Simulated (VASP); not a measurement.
# BiAu2 (Fd-3m) in VASP: notebook

The runs below take BiAu2 through single point, relaxation of cell and atoms, with BLYP+D3(BJ).

Everything below comes from runs of VASP 6.6.1. Logs are shortened: lines on timing, memory, paths and dates and some standing lists are left out, and cuts for length are marked.

## Step 1: The cell of the first run

The structure is cubic, space group Fd-3m (No. 227). The conventional cell has a = 8.012 Å, b = 8.012 Å, c = 8.012 Å, α = 90.00°, β = 90.00°, γ = 90.00°. Bi (site symmetry -43m) has 12 Au at 3.32 Å and 4 Bi at 3.47 Å within 4.4 Å. Au (site symmetry -3m) has 6 Au at 2.83 Å and 6 Bi at 3.32 Å within 3.7 Å.

## Step 2: Single point, BLYP+D3(BJ)

INCAR reads:

```
PREC     = Accurate       # precision mode
ENCUT    = 520            # plane-wave cutoff, eV
EDIFF    = 1E-6           # SCF threshold, eV
ISMEAR   = 0              # smearing method
SIGMA    = 0.1            # smearing width, eV
LREAL    = False          # projectors in reciprocal space
LASPH    = True           # aspherical terms in the spheres
NELM     = 60             # most SCF steps
ALGO     = Fast           # electronic algorithm
ISIF     = 2              # what is computed and relaxed
LWAVE    = False          # write WAVECAR
LCHARG   = True           # write CHGCAR
GGA      = B5             # functional
ALDAX    = 1.0          
AGGAX    = 1.0          
AGGAC    = 1.0          
ALDAC    = 0.0          
IVDW     = 12             # dispersion correction
VDW_S6   = 1.0          
VDW_S8   = 2.6996       
VDW_A1   = 0.4298       
VDW_A2   = 4.2359       
LELF     = True           # ELF
LVHAR    = True         
NBANDS   = 46             # bands
```

KPOINTS reads:

```
regular mesh
0
Gamma
  8 8 8
```

POSCAR reads:

```
BiAu2
1.0
    0.0000000000      4.0058826334      4.0058826334
    4.0058826334      0.0000000000      4.0058826334
    4.0058826334      4.0058826334      0.0000000000
Bi Au
2 4
Direct
    0.0000000000      0.0000000000      0.0000000000
    0.2500000000      0.2500000000      0.2500000000
    0.6250000000      0.6250000000      0.6250000000
    0.1250000000      0.6250000000      0.6250000000
    0.6250000000      0.6250000000      0.1250000000
    0.6250000000      0.1250000000      0.6250000000
```

Potentials or basis: VASP PAW PBE potentials, release 64 (Bi_d, Au).

On the command line:

```sh
$ cat potpaw_PBE.64/Bi_d/POTCAR potpaw_PBE.64/Au/POTCAR > POTCAR
$ mpirun -np 1 vasp_std > vasp.out
```

OUTCAR:

```text
PREC = Accurate
   ENCUT = 520
   EDIFF = 1E-6
   ISMEAR = 0
   LREAL = False
   LASPH = True
   NELM = 60
   ISIF = 2
   GGA = B5
   IVDW = 12
 IVDW          = 12

 ion  position               nearest neighbor table
   1  0.000  0.000  0.000-   5 3.32   6 3.32   4 3.32   5 3.32   3 3.32   4 3.32   6 3.32   3 3.32
                             3 3.32   4 3.32   5 3.32   6 3.32   2 3.47   2 3.47   2 3.47   2 3.47
   2  0.250  0.250  0.250-   3 3.32   4 3.32   6 3.32   4 3.32   5 3.32   5 3.32   6 3.32   4 3.32
                             5 3.32   3 3.32   6 3.32   3 3.32   1 3.47   1 3.47   1 3.47   1 3.47
   3  0.625  0.625  0.625-   4 2.83   5 2.83   6 2.83   5 2.83   6 2.83   4 2.83   1 3.32   2 3.32
                             1 3.32   2 3.32   1 3.32   2 3.32
   4  0.125  0.625  0.625-   3 2.83   5 2.83   6 2.83   3 2.83   5 2.83   6 2.83   2 3.32   1 3.32
                             2 3.32   1 3.32   1 3.32   2 3.32
   5  0.625  0.625  0.125-   3 2.83   3 2.83   4 2.83   6 2.83   6 2.83   4 2.83   1 3.32   2 3.32
                             1 3.32   2 3.32   1 3.32   2 3.32
   6  0.625  0.125  0.625-   3 2.83   5 2.83   3 2.83   4 2.83   5 2.83   4 2.83   1 3.32   2 3.32
                             1 3.32   2 3.32   1 3.32   2 3.32

  LATTYP: Found a face centered cubic cell.
 ALAT       =     8.0117652668

  Lattice vectors:

 A1 = (   0.0000000000,   4.0058826334,   4.0058826334)
 A2 = (   4.0058826334,   0.0000000000,   4.0058826334)
 A3 = (   4.0058826334,   4.0058826334,   0.0000000000)

Analysis of symmetry for initial positions (statically):
=====================================================================
 Subroutine PRICEL returns:
 Original cell was already a primitive cell.

 Routine SETGRP: Setting up the symmetry group for a
 face centered cubic supercell.

 Subroutine GETGRP returns: Found 48 space group operations
 (whereof 24 operations were pure point group operations)
 out of a pool of 48 trial point group operations.

The static configuration has the point symmetry T_d .
 The point group associated with its full space group is O_h .

Analysis of symmetry for dynamics (positions and initial velocities):
=====================================================================
 Subroutine PRICEL returns:
 Original cell was already a primitive cell.

 Routine SETGRP: Setting up the symmetry group for a
 face centered cubic supercell.

 Subroutine GETGRP returns: Found 48 space group operations
 (whereof 24 operations were pure point group operations)
 out of a pool of 48 trial point group operations.

The dynamic configuration has the point symmetry T_d .
 The point group associated with its full space group is O_h .

 Subroutine INISYM returns: Found 48 space group operations
 (whereof 24 operations are pure point group operations),
 and found     1 'primitive' translations

----------------------------------------------------------------------------------------

                                     Primitive cell

  volume of cell :     128.5656

  direct lattice vectors                    reciprocal lattice vectors
     0.000000000  4.005882633  4.005882633    -0.124816438  0.124816438  0.124816438
     4.005882633  0.000000000  4.005882633     0.124816438 -0.124816438  0.124816438
     4.005882633  4.005882633  0.000000000     0.124816438  0.124816438 -0.124816438

  length of vectors
     5.665173549  5.665173549  5.665173549     0.216188412  0.216188412  0.216188412

  position of ions in fractional coordinates (direct lattice)
     0.000000000  0.000000000  0.000000000
     0.250000000  0.250000000  0.250000000
     0.625000000  0.625000000  0.625000000
     0.125000000  0.625000000  0.625000000
     0.625000000  0.625000000  0.125000000
     0.625000000  0.125000000  0.625000000

  ion indices of the primitive-cell ions
   primitive index   ion index
                 1           1
                 2           2
                 3           3
                 4           4
                 5           5
                 6           6

----------------------------------------------------------------------------------------

 KPOINTS: regular mesh

Automatic generation of k-mesh.
 Grid dimensions read from file:
 generate k-points for:    8    8    8

 Generating k-lattice:

  Cartesian coordinates                     Fractional coordinates (reciprocal lattice)
    -0.015602055  0.015602055  0.015602055     0.125000000  0.000000000  0.000000000
     0.015602055 -0.015602055  0.015602055     0.000000000  0.125000000  0.000000000
     0.015602055  0.015602055 -0.015602055     0.000000000  0.000000000  0.125000000

  Length of vectors
     0.027023551  0.027023551  0.027023551

  Shift w.r.t. Gamma in fractional coordinates (k-lattice)
     0.000000000  0.000000000  0.000000000

 Subroutine IBZKPT returns following result:
 ===========================================

 Found     29 irreducible k-points:

 Following reciprocal coordinates:
            Coordinates               Weight
  0.000000  0.000000  0.000000      1.000000
  0.125000  0.000000  0.000000      8.000000
  0.250000  0.000000  0.000000      8.000000
  0.375000  0.000000  0.000000      8.000000
  0.500000  0.000000  0.000000      4.000000
  0.125000  0.125000  0.000000      6.000000
[... 16 lines left out ...]
  0.500000  0.250000  0.125000     48.000000
 -0.375000  0.250000  0.125000     24.000000
 [... further k-points ...]
   k-points           NKPTS =     29   k-points in BZ     NKDIM =     29   number of bands    NBANDS=     46
   number of dos      NEDOS =    301   number of ions     NIONS =      6
   total plane-waves  NPLWV =  74088
   dimension x,y,z NGX =    42 NGY =   42 NGZ =   42
   dimension x,y,z NGXF=    84 NGYF=   84 NGZF=   84
   ions per type =               2   4
   NGX,Y,Z   is equivalent  to a cutoff of  12.33, 12.33, 12.33 a.u.
   NGXF,Y,Z  is equivalent  to a cutoff of  24.65, 24.65, 24.65 a.u.
 SYSTEM =  unknown system
   PREC   = accura    normal or accurate (medium, high low for compatibility)
   ISTART =      0    job   : 0-new  1-cont  2-samecut
   ICHARG =      2    charge: 1-file 2-atom 10-const
   ISPIN  =      1    spin polarized calculation?
   LNONCOLLINEAR =      F non collinear calculations
   LSORBIT =      F    spin-orbit coupling
   LASPH  =      T    aspherical Exc in radial PAW
   ENCUT  =  520.0 eV  38.22 Ry    6.18 a.u.  10.53 10.53 10.53*2*pi/ulx,y,z
   NELM   =     60;   NELMIN=  2; NELMDL= -5     # of ELM steps
   EDIFF  = 0.1E-05   stopping-criterion for ELM
   LREAL  =      F    real-space projection
[... 7 lines left out ...]
   TEBEG  =    0.0;   TEEND  =   0.0 temperature during run
   PSTRESS=    0.0 pullay stress
   NELECT =      74.0000    total number of electrons
   NUPDOWN=      -1.0000    fix difference up-down
   EMIN   =  10.00;   EMAX   =-10.00  energy-range for DOS
   EFERMI =   0.00;   METHOD = LEGACY
   ISMEAR =     0;   SIGMA  =   0.10  broadening in eV -4-tet -1-fermi 0-gaus
   EFERMI_NEDOS =   21; number of points for ismear=-14 and -15
   IALGO  =     68    algorithm
   IMIX   =      4    mixing-type and parameters
     AMIX     =   0.40;   BMIX     =  1.00
     AMIX_MAG =   1.60;   BMIX_MAG =  1.00
  volume/ion in A,a.u.               =      21.43       144.60
  Fermi-wavevector in a.u.,A,eV,Ry     =   1.361791  2.573412 25.231667  1.854475
  Thomas-Fermi vector in A             =   2.488337
   LORBIT       =      0    0 simple, 1 ext, 2 COOP (PROOUT), +10 PAW based schemes
   GGA     = B5    functional components
   LHFCALC =     F    Hartree Fock is set to
   AEXX    =    0.0000 exact exchange contribution
   IVDW    =    12    specifies the selected vdW correction
   LEPSILON=     F    determine dielectric tensor
   LRPA    =     F    only Hartree local field effects (RPA)
 non-spin polarized calculation
 RMM-DIIS sequential band-by-band and
 Gauss-broadening in eV      SIGMA  =   0.10
  energy-cutoff  :      520.00
  volume of cell :      128.57
 maximum number of plane-waves:      3479
   NGX = 21   NGY = 21   NGZ = 21

 number of electron      73.9999988 magnetization

 Free energy of the ion-electron system (eV)
  ---------------------------------------------------
  ext. energy  EPLUGINS =         0.00000000
  ---------------------------------------------------
  free energy    TOTEN  =       -15.86272452 eV

  energy without entropy =      -15.85220886  energy(sigma->0) =      -15.85746669

 E-fermi :   9.4875     XC(G=0): -11.0520

 val. band max:        9.4750924765   @ k =   0.2500   0.1250   0.0000
 cond. band min:       9.5157296712   @ k =  -0.2500   0.1250   0.0000
 fundamental gap:      0.0406371947
 Fermi energy:         9.4875191854

 k-point     1 :       0.0000    0.0000    0.0000
  band No.  band energies     occupation
      1     -13.6753      2.00000
      2     -13.6753      2.00000
      3     -13.6753      2.00000
      4     -13.6568      2.00000
      5     -13.6568      2.00000
      6     -13.5933      2.00000
[... 38 lines left out ...]
     45      12.8070      0.00000
     46      16.9230      0.00000

 k-point     2 :       0.1250    0.0000    0.0000
  band No.  band energies     occupation
      1     -13.6773      2.00000
      2     -13.6773      2.00000
      3     -13.6739      2.00000
      4     -13.6542      2.00000
      5     -13.6542      2.00000
      6     -13.5970      2.00000
[... 38 lines left out ...]
     45      13.6365      0.00000
     46      16.2173      0.00000

 k-point     3 :       0.2500    0.0000    0.0000
  band No.  band energies     occupation
      1     -13.6804      2.00000
      2     -13.6804      2.00000
      3     -13.6708      2.00000
      4     -13.6495      2.00000
      5     -13.6495      2.00000
      6     -13.6021      2.00000
[... 1018 lines left out ...]
     45      15.6354      0.00000
     46      16.0053      0.00000

 k-point    24 :      -0.3750    0.2500    0.1250
  band No.  band energies     occupation
      1     -13.6898      2.00000
      2     -13.6859      2.00000
      3     -13.6558      2.00000
      4     -13.6396      2.00000
      5     -13.6363      2.00000
      6     -13.6175      2.00000
[... 38 lines left out ...]
     45      15.5069      0.00000
     46      16.6739      0.00000

 [... further k-points ...]

------------------------ aborting loop because EDIFF is reached ----------------------------------------

 Edisp (eV)   -8.32526

 E8    (eV) :    -6.2964

  FORCE on cell =-STRESS in cart. coord.  units (eV):
  Direction    XX          YY          ZZ          XY          YZ          ZX
  --------------------------------------------------------------------------------------
  -------------------------------------------------------------------------------------
  Total       0.35898     0.35898     0.35898     0.00000     0.00000     0.00000
  in kB       4.47355     4.47355     4.47355     0.00000     0.00000     0.00000
  external pressure =        4.47 kB  Pullay stress =        0.00 kB

 VOLUME and BASIS-vectors are now :
 -----------------------------------------------------------------------------
  energy-cutoff  :      520.00
  volume of cell :      128.57
      direct lattice vectors                 reciprocal lattice vectors
     0.000000000  4.005882633  4.005882633    -0.124816438  0.124816438  0.124816438
     4.005882633  0.000000000  4.005882633     0.124816438 -0.124816438  0.124816438
     4.005882633  4.005882633  0.000000000     0.124816438  0.124816438 -0.124816438

 POSITION                                       TOTAL-FORCE (eV/Angst)
 -----------------------------------------------------------------------------------
      0.00000      0.00000      0.00000        -0.000000     -0.000000     -0.000000
      2.00294      2.00294      2.00294         0.000000      0.000000      0.000000
      5.00735      5.00735      5.00735         0.000000     -0.000000      0.000000
      5.00735      3.00441      3.00441         0.000000     -0.000000      0.000000
      3.00441      3.00441      5.00735         0.000000     -0.000000      0.000000
      3.00441      5.00735      3.00441         0.000000     -0.000000      0.000000
 -----------------------------------------------------------------------------------
    total drift:                               -0.000000     -0.000000     -0.000000

  FREE ENERGIE OF THE ION-ELECTRON SYSTEM (eV)
  ---------------------------------------------------
  free  energy   TOTEN  =       -24.1879863718 eV

  energy  without entropy=      -24.1774707175  energy(sigma->0) =      -24.18272854
```

It took 2.6 min on 1 thread of Intel Xeon 6975P-C (Granite Rapids), shared host; peak memory 0.34 GiB.

What came out:

* Free energy: -24.1880 eV
* Pressure: 0.4 GPa
* Band gap on the k mesh: zero (bands 37 and 38 overlap by 2.00 eV)
* Dispersion energy per atom: -1.388 eV

Caveat: the dispersion term is far too large for a dense solid, which distorts pressure and volume; the PAW data sets were made with another functional, which shifts forces and pressure a little; spin-orbit coupling is left out, which moves the levels of the heavy elements.

## Step 3: Relaxation of cell and atoms, BLYP+D3(BJ)

This run uses another cell than the first one, of 20.87 Å³/atom.

INCAR reads:

```
PREC = Accurate ; ENCUT = 600
EDIFF = 1E-6 ; ISMEAR = 0
SIGMA = 0.1 ; LREAL = False
LASPH = True ; NELM = 80
ALGO = Fast ; ISIF = 3
LWAVE = False ; LCHARG = False
GGA = B5 ; ALDAX = 1.0
AGGAX = 1.0 ; AGGAC = 1.0
ALDAC = 0.0 ; IVDW = 12
VDW_S6 = 1.0 ; VDW_S8 = 2.6996
VDW_A1 = 0.4298 ; VDW_A2 = 4.2359
IBRION = 2 ; NSW = 80
EDIFFG = -0.005
```

KPOINTS is that of step 2.

Changes to POSCAR since step 2:

```diff
@@ -2,5 +2,5 @@
 1.0
-    0.0000000000      4.0058826334      4.0058826334
-    4.0058826334      0.0000000000      4.0058826334
-    4.0058826334      4.0058826334      0.0000000000
+    0.0000000000      3.9710000000      3.9710000000
+    3.9710000000      0.0000000000      3.9710000000
+    3.9710000000      3.9710000000      0.0000000000
 Bi Au
```

Potentials or basis: VASP PAW PBE potentials, release 64 (Bi_d, Au).

On the command line:

```sh
$ cat potpaw_PBE.64/Bi_d/POTCAR potpaw_PBE.64/Au/POTCAR > POTCAR
$ mpirun -np 1 vasp_std > vasp.out
```

Wall time 8.9 min (1 thread of Intel Xeon 6975P-C (Granite Rapids), shared host); peak memory 0.44 GiB.

Results (log left out):

* Free energy: -24.1870 eV
* Relaxed volume: 21.53 Å³/atom
* Relaxed cell: a = 5.674 Å, b = 5.674 Å, c = 5.674 Å, α = 60.00°, β = 60.00°, γ = 60.00°
* Space group after relaxing (to 0.1 Å): Fd-3m (No. 227)
* Energy gained by relaxing: 7.2 meV/atom
* Ionic steps: 3
* Pressure after relaxing: 0.0 GPa
* Band gap on the k mesh: zero (bands 37 and 38 overlap by 1.98 eV)
* Dispersion energy per atom: -1.381 eV

The path:
```
step  energy change (eV)  largest force (eV/Å)  pressure (GPa)  volume (Å³)
   1              0.0000                0.0000            3.65       125.24
   2              0.0149                0.0000           -3.66       134.05
   3             -0.0431                0.0000           -0.01       129.19
```

Final structure:
```
Bi Au
1.0
     0.00000    4.01233    4.01233
     4.01233    0.00000    4.01233
     4.01233    4.01233    0.00000
Bi Au
2 4
Direct
  0.00000 0.00000 0.00000
  0.25000 0.25000 0.25000
  0.62500 0.62500 0.62500
  0.12500 0.62500 0.62500
  0.62500 0.62500 0.12500
  0.62500 0.12500 0.62500
```

Levels at points of the mesh, in eV from the Fermi level:
```
           k point  band 35  band 36  band 37  band 38  band 39  band 40
(0.00, 0.00, 0.00)    -1.70    -1.70    -0.03    -0.03    -0.03     0.42
(0.50, 0.00, 0.00)    -1.87    -1.70     0.37     0.61     0.61     2.07
(0.50, 0.50, 0.00)    -1.48    -1.48     1.23     1.23     2.82     2.82
```

Caveat: the dispersion term is far too large for a dense solid, which distorts pressure and volume; the PAW data sets were made with another functional, which shifts forces and pressure a little; spin-orbit coupling is left out, which moves the levels of the heavy elements. Zero-point motion and thermal expansion aren't in these numbers.

The gap in the log of VASP goes by the Fermi energy; the results here count the filled bands.